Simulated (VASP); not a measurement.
# TeAs (I4/mmm) in VASP: notebook

The runs below take TeAs through single point, with r2SCAN.

Program: VASP 6.6.1. These are calculated values, not measurements. Logs are shortened: lines on timing, memory, paths and dates and some standing lists are left out, and cuts for length are marked.

### Step 1. The cell of the first run

The structure is tetragonal, space group I4/mmm (No. 139). Conventional cell: a = 3.567 Å, b = 3.567 Å, c = 5.935 Å, α = 90.00°, β = 90.00°, γ = 90.00°. Te (site symmetry 4/mmm) has 6 As at 2.52 to 2.97 Å within 3.3 Å. As (site symmetry 4/mmm) has 6 Te at 2.52 to 2.97 Å within 3.3 Å.

### Step 2. Single point, r2SCAN (strain -0.1500 x Voigt [1, 1, 0, 0, 0, 0])

POSCAR reads:

```
TeAs
1.0
    0.0000000000      2.5225169500      2.9676670000
    2.5225169500      0.0000000000      2.9676670000
    2.5225169500      2.5225169500      0.0000000000
Te As
1 1
Direct
    0.5000000000      0.5000000000      0.5000000000
    0.0000000000      0.0000000000      0.0000000000
```

INCAR.step1 reads:

```
ALGO = Normal
EDIFF = 1E-4
ENCUT = 520
GGA = PE
ISMEAR = 0
LASPH = True
LCHARG = False
LREAL = False
LWAVE = True
NBANDS = 12
NELM = 60
PREC = Accurate
SIGMA = 0.15
```

INCAR.step2 reads:

```
ALGO = Normal
EDIFF = 1E-7
ENCUT = 520
ISIF = 2
ISMEAR = 0
ISTART = 1
LASPH = True
LCHARG = False
LMIXTAU = True
LREAL = False
LWAVE = False
METAGGA = R2SCAN
NBANDS = 12
NELM = 60
PREC = Accurate
SIGMA = 0.15
```

KPOINTS reads:

```
k-points
0
Gamma
  14 14 14
```

Potentials or basis: VASP PAW PBE potentials, release 64 (Te, As).

Started as:

```console
$ cat potpaw_PBE.64/Te/POTCAR potpaw_PBE.64/As/POTCAR > POTCAR
$ cp INCAR.step1 INCAR
$ mpirun -np 1 vasp_std > vasp.out
$ cp INCAR.step2 INCAR
$ mpirun -np 1 vasp_std > vasp.out
```

OUTCAR:

```text
EDIFF = 1E-7
   ENCUT = 520
   ISIF = 2
   ISMEAR = 0
   ISTART = 1
   LASPH = True
   LREAL = False
   METAGGA = R2SCAN
   NELM = 60
   PREC = Accurate

 ion  position               nearest neighbor table
   1  0.500  0.500  0.500-   2 2.52   2 2.52   2 2.52   2 2.52   2 2.97   2 2.97
   2  0.000  0.000  0.000-   1 2.52   1 2.52   1 2.52   1 2.52   1 2.97   1 2.97

  LATTYP: Found a body centered tetragonal cell.
 ALAT       =     3.5673776820
 C/A-ratio  =     1.6637806616

  Lattice vectors:

 A1 = (  -2.5225169500,   0.0000000000,   2.9676670000)
 A2 = (   2.5225169500,   0.0000000000,   2.9676670000)
 A3 = (   0.0000000000,   2.5225169500,  -2.9676670000)

Analysis of symmetry for initial positions (statically):
=====================================================================
 Subroutine PRICEL returns:
 Original cell was already a primitive cell.

 Routine SETGRP: Setting up the symmetry group for a
 body centered tetragonal supercell.

 Subroutine GETGRP returns: Found 16 space group operations
 (whereof 16 operations were pure point group operations)
 out of a pool of 16 trial point group operations.

The static configuration has the point symmetry D_4h.

Analysis of symmetry for dynamics (positions and initial velocities):
=====================================================================
 Subroutine PRICEL returns:
 Original cell was already a primitive cell.

 Routine SETGRP: Setting up the symmetry group for a
 body centered tetragonal supercell.

 Subroutine GETGRP returns: Found 16 space group operations
 (whereof 16 operations were pure point group operations)
 out of a pool of 16 trial point group operations.

The dynamic configuration has the point symmetry D_4h.

 Subroutine INISYM returns: Found 16 space group operations
 (whereof 16 operations are pure point group operations),
 and found     1 'primitive' translations

----------------------------------------------------------------------------------------

                                     Primitive cell

  volume of cell :      37.7671

  direct lattice vectors                    reciprocal lattice vectors
     0.000000000  2.522516950  2.967667000    -0.198214724  0.198214724  0.168482515
     2.522516950  0.000000000  2.967667000     0.198214724 -0.198214724  0.168482515
     2.522516950  2.522516950  0.000000000     0.198214724  0.198214724 -0.168482515

  length of vectors
     3.894886287  3.894886287  3.567377682     0.327054294  0.327054294  0.327054294

  position of ions in fractional coordinates (direct lattice)
     0.500000000  0.500000000  0.500000000
     0.000000000  0.000000000  0.000000000

  ion indices of the primitive-cell ions
   primitive index   ion index
                 1           1
                 2           2

----------------------------------------------------------------------------------------

 KPOINTS: k-points

Automatic generation of k-mesh.
 Grid dimensions read from file:
 generate k-points for:   14   14   14

 Generating k-lattice:

  Cartesian coordinates                     Fractional coordinates (reciprocal lattice)
    -0.014158195  0.014158195  0.012034465     0.071428571  0.000000000  0.000000000
     0.014158195 -0.014158195  0.012034465     0.000000000  0.071428571  0.000000000
     0.014158195  0.014158195 -0.012034465     0.000000000  0.000000000  0.071428571

  Length of vectors
     0.023361021  0.023361021  0.023361021

  Shift w.r.t. Gamma in fractional coordinates (k-lattice)
     0.000000000  0.000000000  0.000000000

 Subroutine IBZKPT returns following result:
 ===========================================

 Found    244 irreducible k-points:

 Following reciprocal coordinates:
            Coordinates               Weight
  0.000000  0.000000  0.000000      1.000000
  0.071429 -0.000000  0.000000      8.000000
  0.142857 -0.000000  0.000000      8.000000
  0.214286 -0.000000  0.000000      8.000000
  0.285714 -0.000000  0.000000      8.000000
  0.357143  0.000000  0.000000      8.000000
[... 16 lines left out ...]
  0.214286  0.142857  0.000000      8.000000
  0.285714  0.142857  0.000000      8.000000
 [... further k-points ...]
   k-points           NKPTS =    244   k-points in BZ     NKDIM =    244   number of bands    NBANDS=     12
   number of dos      NEDOS =    301   number of ions     NIONS =      2
   total plane-waves  NPLWV =  25200
   dimension x,y,z NGX =    30 NGY =   30 NGZ =   28
   dimension x,y,z NGXF=    60 NGYF=   60 NGZF=   56
   ions per type =               1   1
   NGX,Y,Z   is equivalent  to a cutoff of  12.80, 12.80, 13.05 a.u.
   NGXF,Y,Z  is equivalent  to a cutoff of  25.61, 25.61, 26.10 a.u.
 SYSTEM =  unknown system
   PREC   = accura    normal or accurate (medium, high low for compatibility)
   ISTART =      1    job   : 0-new  1-cont  2-samecut
   ICHARG =      0    charge: 1-file 2-atom 10-const
   ISPIN  =      1    spin polarized calculation?
   LNONCOLLINEAR =      F non collinear calculations
   LSORBIT =      F    spin-orbit coupling
   LASPH  =      T    aspherical Exc in radial PAW
   ENCUT  =  520.0 eV  38.22 Ry    6.18 a.u.   7.24  7.24  6.63*2*pi/ulx,y,z
   NELM   =     60;   NELMIN=  2; NELMDL=  0     # of ELM steps
   EDIFF  = 0.1E-06   stopping-criterion for ELM
   LREAL  =      F    real-space projection
   EDIFFG = 0.1E-05   stopping-criterion for IOM
   NSW    =      0    number of steps for IOM
   IBRION =     -1    ionic relax: 0-MD 1-quasi-New 2-CG
   NFREE  =      0    steps in history (QN), initial steepest desc. (CG)
   ISIF   =      2    stress and relaxation
   ISYM   =      2    0-nonsym 1-usesym 2-fastsym
   POTIM  = 0.5000    time-step for ionic-motion
   TEBEG  =    0.0;   TEEND  =   0.0 temperature during run
   PSTRESS=    0.0 pullay stress
   NELECT =      11.0000    total number of electrons
   NUPDOWN=      -1.0000    fix difference up-down
   EMIN   =  10.00;   EMAX   =-10.00  energy-range for DOS
   EFERMI =   0.00;   METHOD = LEGACY
   ISMEAR =     0;   SIGMA  =   0.15  broadening in eV -4-tet -1-fermi 0-gaus
   EFERMI_NEDOS =   21; number of points for ismear=-14 and -15
   IALGO  =     38    algorithm
   IMIX   =      4    mixing-type and parameters
     AMIX     =   0.40;   BMIX     =  1.00
     AMIX_MAG =   1.60;   BMIX_MAG =  1.00
  volume/ion in A,a.u.               =      18.88       127.43
  Fermi-wavevector in a.u.,A,eV,Ry     =   1.085179  2.050690 16.022396  1.177613
  Thomas-Fermi vector in A             =   2.221286
   LORBIT       =      0    0 simple, 1 ext, 2 COOP (PROOUT), +10 PAW based schemes
   METAGGA = R2SCAN    functional components
   LHFCALC =     F    Hartree Fock is set to
   AEXX    =    0.0000 exact exchange contribution
   IVDW    =     0    specifies the selected vdW correction
   LEPSILON=     F    determine dielectric tensor
   LRPA    =     F    only Hartree local field effects (RPA)
 non-spin polarized calculation
 Gauss-broadening in eV      SIGMA  =   0.15
  energy-cutoff  :      520.00
  volume of cell :       37.77
 maximum number of plane-waves:      1040
 NGX is ok and might be reduce to    30
   NGX = 15   NGY = 15   NGZ = 13

 number of electron      11.0000000 magnetization

 Free energy of the ion-electron system (eV)
  ---------------------------------------------------
  ext. energy  EPLUGINS =         0.00000000
  ---------------------------------------------------
  free energy    TOTEN  =       -37.90148452 eV

  energy without entropy =      -37.89283096  energy(sigma->0) =      -37.89715774

 E-fermi :  10.9790     XC(G=0): -11.7563

 val. band max:       10.9786177628   @ k =   0.4286   0.0714   0.2857
 cond. band min:      10.9822807786   @ k =  -0.2143   0.1429   0.0714
 fundamental gap:      0.0036630159
 Fermi energy:        10.9790442744

 k-point     1 :       0.0000    0.0000    0.0000
  band No.  band energies     occupation
      1      -7.4403      2.00000
      2       6.1108      2.00000
      3       6.1108      2.00000
      4       6.3414      2.00000
      5       9.4402      2.00000
      6      10.2796      2.00000
      7      14.2466      0.00000
      8      15.7735      0.00000
      9      16.2086      0.00000
     10      16.2086      0.00000
     11      16.3952      0.00000
     12      16.3952      0.00000

 k-point     2 :       0.0714   -0.0000    0.0000
  band No.  band energies     occupation
      1      -7.3587      2.00000
      2       4.8215      2.00000
      3       6.1640      2.00000
      4       7.3987      2.00000
      5       9.4032      2.00000
      6      10.0986      2.00000
      7      14.4407      0.00000
      8      15.7134      0.00000
      9      15.7540      0.00000
     10      16.1294      0.00000
     11      16.3307      0.00000
     12      16.4685      0.00000

 k-point     3 :       0.1429   -0.0000    0.0000
  band No.  band energies     occupation
      1      -7.1140      2.00000
      2       3.3252      2.00000
      3       6.3248      2.00000
      4       8.1201      2.00000
      5       9.3488      2.00000
      6       9.7156      2.00000
      7      14.4553      0.00000
      8      14.8895      0.00000
      9      15.3112      0.00000
     10      16.2023      0.00000
     11      16.6817      0.00000
     12      17.2726      0.00000
[... 286 lines left out ...]
 k-point    23 :       0.2143    0.1429    0.0000
  band No.  band energies     occupation
      1      -6.9281      2.00000
      2       3.9214      2.00000
      3       5.6750      2.00000
      4       6.4695      2.00000
      5       6.8083      2.00000
      6      11.7809      0.00000
      7      13.5882      0.00000
      8      16.0632      0.00000
      9      16.4146      0.00000
     10      17.6824      0.00000
     11      17.7966      0.00000
     12      20.2359      0.00000

 k-point    24 :       0.2857    0.1429    0.0000
  band No.  band energies     occupation
      1      -6.5508      2.00000
      2       2.3601      2.00000
      3       5.7332      2.00000
      4       6.0887      2.00000
      5       7.2014      2.00000
      6      11.9743      0.00000
      7      14.1421      0.00000
      8      14.9272      0.00000
      9      15.8220      0.00000
     10      18.2573      0.00000
     11      18.5441      0.00000
     12      21.7738      0.00000

 [... further k-points ...]

------------------------ aborting loop because EDIFF is reached ----------------------------------------

  FORCE on cell =-STRESS in cart. coord.  units (eV):
  Direction    XX          YY          ZZ          XY          YZ          ZX
  --------------------------------------------------------------------------------------
  -------------------------------------------------------------------------------------
  Total       14.4521446     14.4521446      4.6538975      0.0000000      0.0000000      0.0000000
  in kB      613.0974794    613.0974794    197.4304112      0.0000000      0.0000000      0.0000000
  external PRESSURE =     474.5417900 kB  Pullay stress =       0.0000000 kB

 VOLUME and BASIS-vectors are now :
 -----------------------------------------------------------------------------
  energy-cutoff  :      520.00
  volume of cell :       37.77
      direct lattice vectors                 reciprocal lattice vectors
     0.000000000  2.522516950  2.967667000    -0.198214724  0.198214724  0.168482515
     2.522516950  0.000000000  2.967667000     0.198214724 -0.198214724  0.168482515
     2.522516950  2.522516950  0.000000000     0.198214724  0.198214724 -0.168482515

 POSITION                                       TOTAL-FORCE (eV/Angst)
 -----------------------------------------------------------------------------------
      2.52252      2.52252      2.96767        -0.000000     -0.000000      0.000000
      0.00000      0.00000      0.00000         0.000000      0.000000     -0.000000
 -----------------------------------------------------------------------------------
    total drift:                               -0.000000     -0.000000      0.000000

  FREE ENERGIE OF THE ION-ELECTRON SYSTEM (eV)
  ---------------------------------------------------
  free  energy   TOTEN  =       -37.9014845190 eV

  energy  without entropy=      -37.8928309594  energy(sigma->0) =      -37.89715774
```

Run time: 3.8 min. Hardware: 1 thread of Intel Xeon 6975P-C (Granite Rapids), shared host; peak memory 0.27 GiB.

What came out:

| Quantity | Value |
| --- | --- |
| Free energy | -37.9015 eV |
| Pressure | 47.5 GPa |
| Band gap on the k mesh | zero (an odd number of electrons rules out a gap without spin polarisation) |

Stress tensor (GPa, compression positive):
```
61.31  0.00  0.00
 0.00 61.31  0.00
 0.00  0.00 19.74
```

Caveat: the cell differs from its parent crystal (strain -0.1500 x Voigt [1, 1, 0, 0, 0, 0]); the cell stands under pressure; the PAW data sets were made with another functional, which shifts forces and pressure a little; spin-orbit coupling is left out, which moves the levels of the heavy elements.

### Step 3. Single point, r2SCAN (strain -0.0750 x Voigt [1, 1, 0, 0, 0, 0])

POSCAR reads:

```
TeAs
1.0
    0.0000000000      2.7450919750      2.9676670000
    2.7450919750      0.0000000000      2.9676670000
    2.7450919750      2.7450919750      0.0000000000
Te As
1 1
Direct
    0.5000000000      0.5000000000      0.5000000000
    0.0000000000      0.0000000000      0.0000000000
```

INCAR.step1 reads:

```
ALGO = Normal ; EDIFF = 1E-4
ENCUT = 520 ; GGA = PE
ISMEAR = 0 ; LASPH = True
LCHARG = False ; LREAL = False
LWAVE = True ; NBANDS = 12
NELM = 60 ; PREC = Accurate
SIGMA = 0.15
```

INCAR.step2 reads:

```
ALGO = Normal ; EDIFF = 1E-7
ENCUT = 520 ; ISIF = 2
ISMEAR = 0 ; ISTART = 1
LASPH = True ; LCHARG = True
LELF = True ; LMIXTAU = True
LREAL = False ; LVHAR = True
LWAVE = False ; METAGGA = R2SCAN
NBANDS = 12 ; NELM = 60
PREC = Accurate ; SIGMA = 0.15
```

KPOINTS is that of step 2.

Potentials or basis: VASP PAW PBE potentials, release 64 (Te, As).

Started as:

```console
$ cat potpaw_PBE.64/Te/POTCAR potpaw_PBE.64/As/POTCAR > POTCAR
$ cp INCAR.step1 INCAR
$ mpirun -np 1 vasp_std > vasp.out
$ cp INCAR.step2 INCAR
$ mpirun -np 1 vasp_std > vasp.out
```

Run time: 3.6 min. Hardware: 1 thread of Intel Xeon 6975P-C (Granite Rapids), shared host; peak memory 0.28 GiB.

Results (log left out):

| Property | Result |
| --- | --- |
| Free energy | -39.4988 eV |
| Pressure | 13.8 GPa |
| Band gap on the k mesh | zero (an odd number of electrons rules out a gap without spin polarisation) |

Stress tensor (GPa, compression positive):
```
18.24  0.00  0.00
 0.00 18.24  0.00
 0.00  0.00  4.93
```

Levels at points of the mesh, in eV from the Fermi level:
```csv
k point,band 1,band 2,band 3,band 4,band 5,band 6,band 7,band 8,band 9,band 10
"(0.00, 0.00, 0.00)",-16.39,-6.19,-3.77,-3.77,-2.33,1.10,3.67,3.67,4.37,5.21
"(0.50, 0.00, 0.00)",-13.28,-12.85,-2.47,-2.06,-1.98,-1.70,-0.90,-0.11,9.42,9.88
"(0.50, 0.50, 0.00)",-14.10,-9.05,-7.93,-5.50,-5.50,1.81,5.44,5.44,6.48,9.72
"(0.50, 0.00, 0.50)",-12.92,-10.38,-8.23,-6.35,-5.06,1.67,3.80,6.40,8.07,9.54
```

Caveat: the cell differs from its parent crystal (strain -0.0750 x Voigt [1, 1, 0, 0, 0, 0]); the cell stands under pressure; the PAW data sets were made with another functional, which shifts forces and pressure a little; spin-orbit coupling is left out, which moves the levels of the heavy elements.

### Step 4. Single point, r2SCAN (strain +0.0375 x Voigt [1, 1, 0, 0, 0, 0])

POSCAR reads:

```
TeAs
1.0
    0.0000000000      3.0789545125      2.9676670000
    3.0789545125      0.0000000000      2.9676670000
    3.0789545125      3.0789545125      0.0000000000
Te As
1 1
Direct
    0.5000000000      0.5000000000      0.5000000000
    0.0000000000      0.0000000000      0.0000000000
```

INCAR.step1 reads:

```
SYSTEM = TeAs
ALGO = Normal
EDIFF = 1E-4
ENCUT = 520
GGA = PE
ISMEAR = 0
LASPH = .True.
LCHARG = .False.
LREAL = .False.
LWAVE = .True.
NBANDS = 12
NELM = 60
PREC = Accurate
SIGMA = 0.15
```

INCAR.step2 reads:

```
SYSTEM = TeAs
ALGO = Normal
EDIFF = 1E-7
ENCUT = 520
ISIF = 2
ISMEAR = 0
ISTART = 1
LASPH = .True.
LCHARG = .False.
LMIXTAU = .True.
LREAL = .False.
LWAVE = .False.
METAGGA = R2SCAN
NBANDS = 12
NELM = 60
PREC = Accurate
SIGMA = 0.15
```

KPOINTS reads:

```
k-points
0
Gamma
  14 14 14
  0 0 0
```

Started as:

```console
$ cat potpaw_PBE.64/Te/POTCAR potpaw_PBE.64/As/POTCAR > POTCAR
$ cp INCAR.step1 INCAR
$ mpirun -np 1 vasp_std > vasp.out
$ cp INCAR.step2 INCAR
$ mpirun -np 1 vasp_std > vasp.out
```

Run time: 2.7 min. Hardware: 1 thread of Intel Xeon 6975P-C (Granite Rapids), shared host; peak memory 0.32 GiB.

The run converged. Its results:

| Item | Value |
| --- | --- |
| Free energy | -39.7389 eV |
| Pressure | -4.9 GPa |
| Band gap on the k mesh | zero (an odd number of electrons rules out a gap without spin polarisation) |

Stress tensor (GPa, compression positive):
```
-5.91  0.00  0.00
 0.00 -5.91  0.00
 0.00  0.00 -3.02
```

Levels at points of the mesh, in eV from the Fermi level:
```csv
k point,band 3,band 4,band 5,band 6,band 7,band 8
"(0.00, 0.00, 0.00)",-2.95,-2.36,-2.36,1.97,1.97,2.97
"(0.50, 0.00, 0.00)",-1.67,-1.63,-1.15,-1.14,-1.11,-0.38
"(0.50, 0.50, 0.00)",-6.23,-4.31,-4.31,2.88,3.82,3.82
"(0.50, 0.00, 0.50)",-6.08,-4.51,-3.97,2.95,3.47,4.47
```

Caveat: the cell differs from its parent crystal (strain +0.0375 x Voigt [1, 1, 0, 0, 0, 0]); the cell stands under tension; the PAW data sets were made with another functional, which shifts forces and pressure a little; spin-orbit coupling is left out, which moves the levels of the heavy elements.

### Step 5. Summary

```csv
cell,gap on the mesh (eV),pressure (GPa)
"a = 3.895, b = 3.895, c = 3.567 Å, angles 62.7, 62.7, 54.5°, 2 atoms",none,47.5
"a = 4.043, b = 4.043, c = 3.882 Å, angles 61.3, 61.3, 57.4°, 2 atoms",none,13.8
"a = 4.276, b = 4.276, c = 4.354 Å, angles 59.4, 59.4, 61.2°, 2 atoms",none,-4.9
```

Alike in all rows: task single point; level r2SCAN; potentials or basis VASP PAW PBE potentials, release 64 (Te, As); no spin polarisation; k mesh 14 × 14 × 14; cutoff (eV) 520; smearing gaussian 0.15 eV.

Caveats: the PAW data sets were made with another functional, which shifts forces and pressure a little; spin-orbit coupling is left out, which moves the levels of the heavy elements; the cell stands under pressure (at least some runs); the cell stands under tension (at least some runs).

Total energies depend on the potentials used, so only differences within one code and one set of settings carry meaning.
